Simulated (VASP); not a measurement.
# VRu (Pm-3m) in VASP: single point with r2SCAN

Aim: the single point of VRu with r2SCAN.

All numbers are computed with VASP 6.6.1; they aren't measurements. Logs are shortened: lines on timing, memory, paths and dates and some standing lists are left out, and cuts for length are marked.

## Step 1: The cell of the first run

Symmetry: Pm-3m, No. 221, cubic system. The conventional cell has a = 3.093 Å, b = 3.093 Å, c = 3.093 Å, α = 90.00°, β = 90.00°, γ = 90.00°. Within 3.5 Å of V (site symmetry m-3m) lie 8 Ru at 2.68 Å and 6 V at 3.09 Å. Ru (site symmetry m-3m) has 8 V at 2.68 Å and 6 Ru at 3.09 Å within 3.5 Å.

## Step 2: Single point, r2SCAN, collinear spin, ferrimagnetic start (14.80 Å³/atom)

Contents of POSCAR:

```
VRu
1.0
    3.0931587494      0.0000000000      0.0000000000
    0.0000000000      3.0931587494      0.0000000000
    0.0000000000      0.0000000000      3.0931587494
V Ru
1 1
Direct
    0.5000000000      0.5000000000      0.5000000000
    0.0000000000      0.0000000000      0.0000000000
```

Contents of INCAR.step1:

```
SYSTEM = VRu
PREC = Accurate
ENCUT = 520
ISMEAR = 0
SIGMA = 0.1
LREAL = .FALSE.
LASPH = .TRUE.
NELM = 150
ISPIN = 2
MAGMOM = 1.02 -0.23
LMAXMIX = 4
NBANDS = 24
GGA = PE
ALGO = Normal
EDIFF = 1E-4
LWAVE = .TRUE.
LCHARG = .FALSE.
```

Contents of INCAR.step2:

```
SYSTEM = VRu
PREC = Accurate
ENCUT = 520
EDIFF = 1E-6
ISMEAR = 0
SIGMA = 0.1
LREAL = .FALSE.
LASPH = .TRUE.
NELM = 150
ALGO = Normal
ISIF = 2
LWAVE = .FALSE.
LCHARG = .TRUE.
ISPIN = 2
MAGMOM = 1.02 -0.23
LORBIT = 11
LMAXMIX = 4
METAGGA = R2SCAN
LMIXTAU = .TRUE.
LELF = .TRUE.
LVHAR = .TRUE.
NBANDS = 24
ISTART = 1
```

Contents of KPOINTS:

```
regular mesh
0
G
  14 14 14
  0 0 0
```

Potentials or basis: VASP PAW PBE potentials, release 64 (V_sv, Ru_pv).

Run with:

```
cat potpaw_PBE.64/V_sv/POTCAR potpaw_PBE.64/Ru_pv/POTCAR > POTCAR
cp INCAR.step1 INCAR
mpirun -np 1 vasp_std > vasp.out
cp INCAR.step2 INCAR
mpirun -np 1 vasp_std > vasp.out
```

OUTCAR:

```text
SYSTEM = VRu
   PREC = Accurate
   ENCUT = 520
   EDIFF = 1E-6
   ISMEAR = 0
   LREAL = .FALSE.
   LASPH = .TRUE.
   NELM = 150
   ISIF = 2
   ISPIN = 2
   LORBIT = 11
   METAGGA = R2SCAN
   ISTART = 1

 ion  position               nearest neighbor table
   1  0.500  0.500  0.500-   2 2.68   2 2.68   2 2.68   2 2.68   2 2.68   2 2.68   2 2.68   2 2.68

   2  0.000  0.000  0.000-   1 2.68   1 2.68   1 2.68   1 2.68   1 2.68   1 2.68   1 2.68   1 2.68

  LATTYP: Found a simple cubic cell.
 ALAT       =     3.0931587494

  Lattice vectors:

 A1 = (   3.0931587494,   0.0000000000,   0.0000000000)
 A2 = (   0.0000000000,   3.0931587494,   0.0000000000)
 A3 = (   0.0000000000,   0.0000000000,   3.0931587494)

Analysis of symmetry for initial positions (statically):
=====================================================================
 Subroutine PRICEL returns:
 Original cell was already a primitive cell.

 Routine SETGRP: Setting up the symmetry group for a
 simple cubic supercell.

 Subroutine GETGRP returns: Found 48 space group operations
 (whereof 48 operations were pure point group operations)
 out of a pool of 48 trial point group operations.

The static configuration has the point symmetry O_h .

Analysis of symmetry for dynamics (positions and initial velocities):
=====================================================================
 Subroutine PRICEL returns:
 Original cell was already a primitive cell.

 Routine SETGRP: Setting up the symmetry group for a
 simple cubic supercell.

 Subroutine GETGRP returns: Found 48 space group operations
 (whereof 48 operations were pure point group operations)
 out of a pool of 48 trial point group operations.

The dynamic configuration has the point symmetry O_h .

Analysis of structural, dynamic, and magnetic symmetry:
=====================================================================
 Subroutine PRICEL returns:
 Original cell was already a primitive cell.

 Routine SETGRP: Setting up the symmetry group for a
 simple cubic supercell.

 Subroutine GETGRP returns: Found 48 space group operations
 (whereof 48 operations were pure point group operations)
 out of a pool of 48 trial point group operations.

The overall configuration has the point symmetry O_h .

 Subroutine INISYM returns: Found 48 space group operations
 (whereof 48 operations are pure point group operations),
 and found     1 'primitive' translations

----------------------------------------------------------------------------------------

                                     Primitive cell
[... 114 lines left out ...]
  Thomas-Fermi vector in A             =   2.686896
   LORBIT       =     11    0 simple, 1 ext, 2 COOP (PROOUT), +10 PAW based schemes
   METAGGA = R2SCAN    functional components
   LHFCALC =     F    Hartree Fock is set to
   AEXX    =    0.0000 exact exchange contribution
   IVDW    =     0    specifies the selected vdW correction
   LEPSILON=     F    determine dielectric tensor
   LRPA    =     F    only Hartree local field effects (RPA)
 spin polarized calculation
 Gauss-broadening in eV      SIGMA  =   0.10
  energy-cutoff  :      520.00
  volume of cell :       29.59
 maximum number of plane-waves:       840
 NGX is ok and might be reduce to    24
   NGX = 11   NGY = 11   NGZ = 11

 number of electron      27.0000003 magnetization       0.9251656

 Free energy of the ion-electron system (eV)
  ---------------------------------------------------
  ext. energy  EPLUGINS =         0.00000000
  ---------------------------------------------------
  free energy    TOTEN  =       -40.03471790 eV

  energy without entropy =      -40.02400289  energy(sigma->0) =      -40.02936040

 E-fermi :  10.4280     XC(G=0): -14.1551

 val. band max:       10.4252585568   @ k =   0.2857   0.1429   0.1429
 cond. band min:      10.4308223997   @ k =   0.2857   0.1429   0.0714
 fundamental gap:      0.0055638429
 Fermi energy:        10.4280365933

 spin component 1

 k-point     1 :       0.0000    0.0000    0.0000
  band No.  band energies     occupation
      1     -57.6548      1.00000
      2     -33.6804      1.00000
      3     -33.6804      1.00000
      4     -33.6804      1.00000
      5     -30.2729      1.00000
      6     -30.2728      1.00000
[... 637 lines left out ...]
     23      25.0533      0.00000
     24      26.5830      0.00000

 [... further k-points ...]

 spin component 2

 k-point     1 :       0.0000    0.0000    0.0000
  band No.  band energies     occupation
      1     -56.1058      1.00000
      2     -34.0624      1.00000
      3     -34.0624      1.00000
      4     -34.0624      1.00000
      5     -28.7190      1.00000
      6     -28.7190      1.00000
[... 637 lines left out ...]
     23      25.4766      0.00000
     24      26.7566      0.00000

 [... further k-points ...]

------------------------ aborting loop because EDIFF is reached ----------------------------------------

  FORCE on cell =-STRESS in cart. coord.  units (eV):
  Direction    XX          YY          ZZ          XY          YZ          ZX
  --------------------------------------------------------------------------------------
  -------------------------------------------------------------------------------------
  Total       -3.3357762     -3.3357762     -3.3357762      0.0000000      0.0000000     -0.0000000
  in kB     -180.5929785   -180.5929785   -180.5929785      0.0000000      0.0000000     -0.0000000
  external PRESSURE =    -180.5929785 kB  Pullay stress =       0.0000000 kB

 VOLUME and BASIS-vectors are now :
 -----------------------------------------------------------------------------
  energy-cutoff  :      520.00
  volume of cell :       29.59
      direct lattice vectors                 reciprocal lattice vectors
     3.093158749  0.000000000  0.000000000     0.323294108  0.000000000  0.000000000
     0.000000000  3.093158749  0.000000000     0.000000000  0.323294108  0.000000000
     0.000000000  0.000000000  3.093158749     0.000000000  0.000000000  0.323294108

 POSITION                                       TOTAL-FORCE (eV/Angst)
 -----------------------------------------------------------------------------------
      1.54658      1.54658      1.54658         0.000000      0.000000      0.000000
      0.00000      0.00000      0.00000         0.000000      0.000000      0.000000
 -----------------------------------------------------------------------------------
    total drift:                                0.000000      0.000000     -0.000000

  FREE ENERGIE OF THE ION-ELECTRON SYSTEM (eV)
  ---------------------------------------------------
  free  energy   TOTEN  =       -40.0347178984 eV

  energy  without entropy=      -40.0240028936  energy(sigma->0) =      -40.02936040

 total charge

# of ion       s       p       d       tot
------------------------------------------
    1        2.295   6.223   2.868  11.386
    2        0.383   6.262   5.929  12.574
--------------------------------------------------
tot          2.678  12.485   8.797  23.960

 magnetization (x)

# of ion       s       p       d       tot
------------------------------------------
    1        0.020   0.018   1.189   1.228
    2       -0.005   0.005  -0.395  -0.395
--------------------------------------------------
tot          0.015   0.023   0.794   0.832
```

OUTCAR.step1:

```text
SYSTEM = VRu
   PREC = Accurate
   ENCUT = 520
   ISMEAR = 0
   LREAL = .FALSE.
   LASPH = .TRUE.
[... 1540 lines left out ...]
      1.54658      1.54658      1.54658         0.000000      0.000000      0.000000
      0.00000      0.00000      0.00000         0.000000      0.000000      0.000000
 -----------------------------------------------------------------------------------
    total drift:                                0.000000      0.000000     -0.000000

  FREE ENERGIE OF THE ION-ELECTRON SYSTEM (eV)
  ---------------------------------------------------
  free  energy   TOTEN  =       -18.5554224915 eV

  energy  without entropy=      -18.5424704867  energy(sigma->0) =      -18.54894649
```

Run time: 5.3 min. Hardware: 1 thread of AMD EPYC 9R45 (Zen 5), shared host; peak memory 0.23 GiB.

Results:

* Free energy: -40.0347 eV
* Pressure: -18.1 GPa
* Net moment: 0.93 μB per cell
* Site moments: V +1.23; Ru -0.40 μB
* Valence electrons inside the program's atomic spheres: V 11.39; Ru 12.57

Levels at points of the mesh, in eV from the Fermi level:
Spin up:
| k point | band 12 | band 13 | band 14 | band 15 | band 16 | band 17 |
| --- | --- | --- | --- | --- | --- | --- |
| (0.00, 0.00, 0.00) | -2.00 | -2.00 | 0.65 | 0.65 | 1.64 | 1.64 |
| (0.50, 0.00, 0.00) | -1.89 | -1.71 | -0.95 | -0.95 | -0.59 | -0.06 |
| (0.50, 0.50, 0.00) | 0.19 | 0.52 | 0.59 | 0.59 | 0.75 | 1.27 |
| (0.50, 0.50, 0.50) | -2.49 | -2.49 | 0.60 | 0.60 | 1.32 | 1.32 |
Spin down:
```tsv
k point	band 10	band 11	band 12	band 13	band 14	band 15	band 16	band 17
(0.00, 0.00, 0.00)	-5.02	-1.79	-1.79	-1.79	1.31	1.31	2.84	2.84
(0.50, 0.00, 0.00)	-3.44	-2.25	-2.25	-1.02	-0.77	0.70	0.70	1.56
(0.50, 0.50, 0.00)	-3.27	-3.27	0.21	0.80	0.80	0.80	1.56	2.39
(0.50, 0.50, 0.50)	-4.07	-1.29	-1.29	-1.29	0.29	0.29	2.45	2.45
```

Caveat: the cell stands under tension; an empty level that is flat over the whole mesh marks a ghost state of the potentials, not a band; the PAW data sets were made with another functional, which shifts forces and pressure a little.
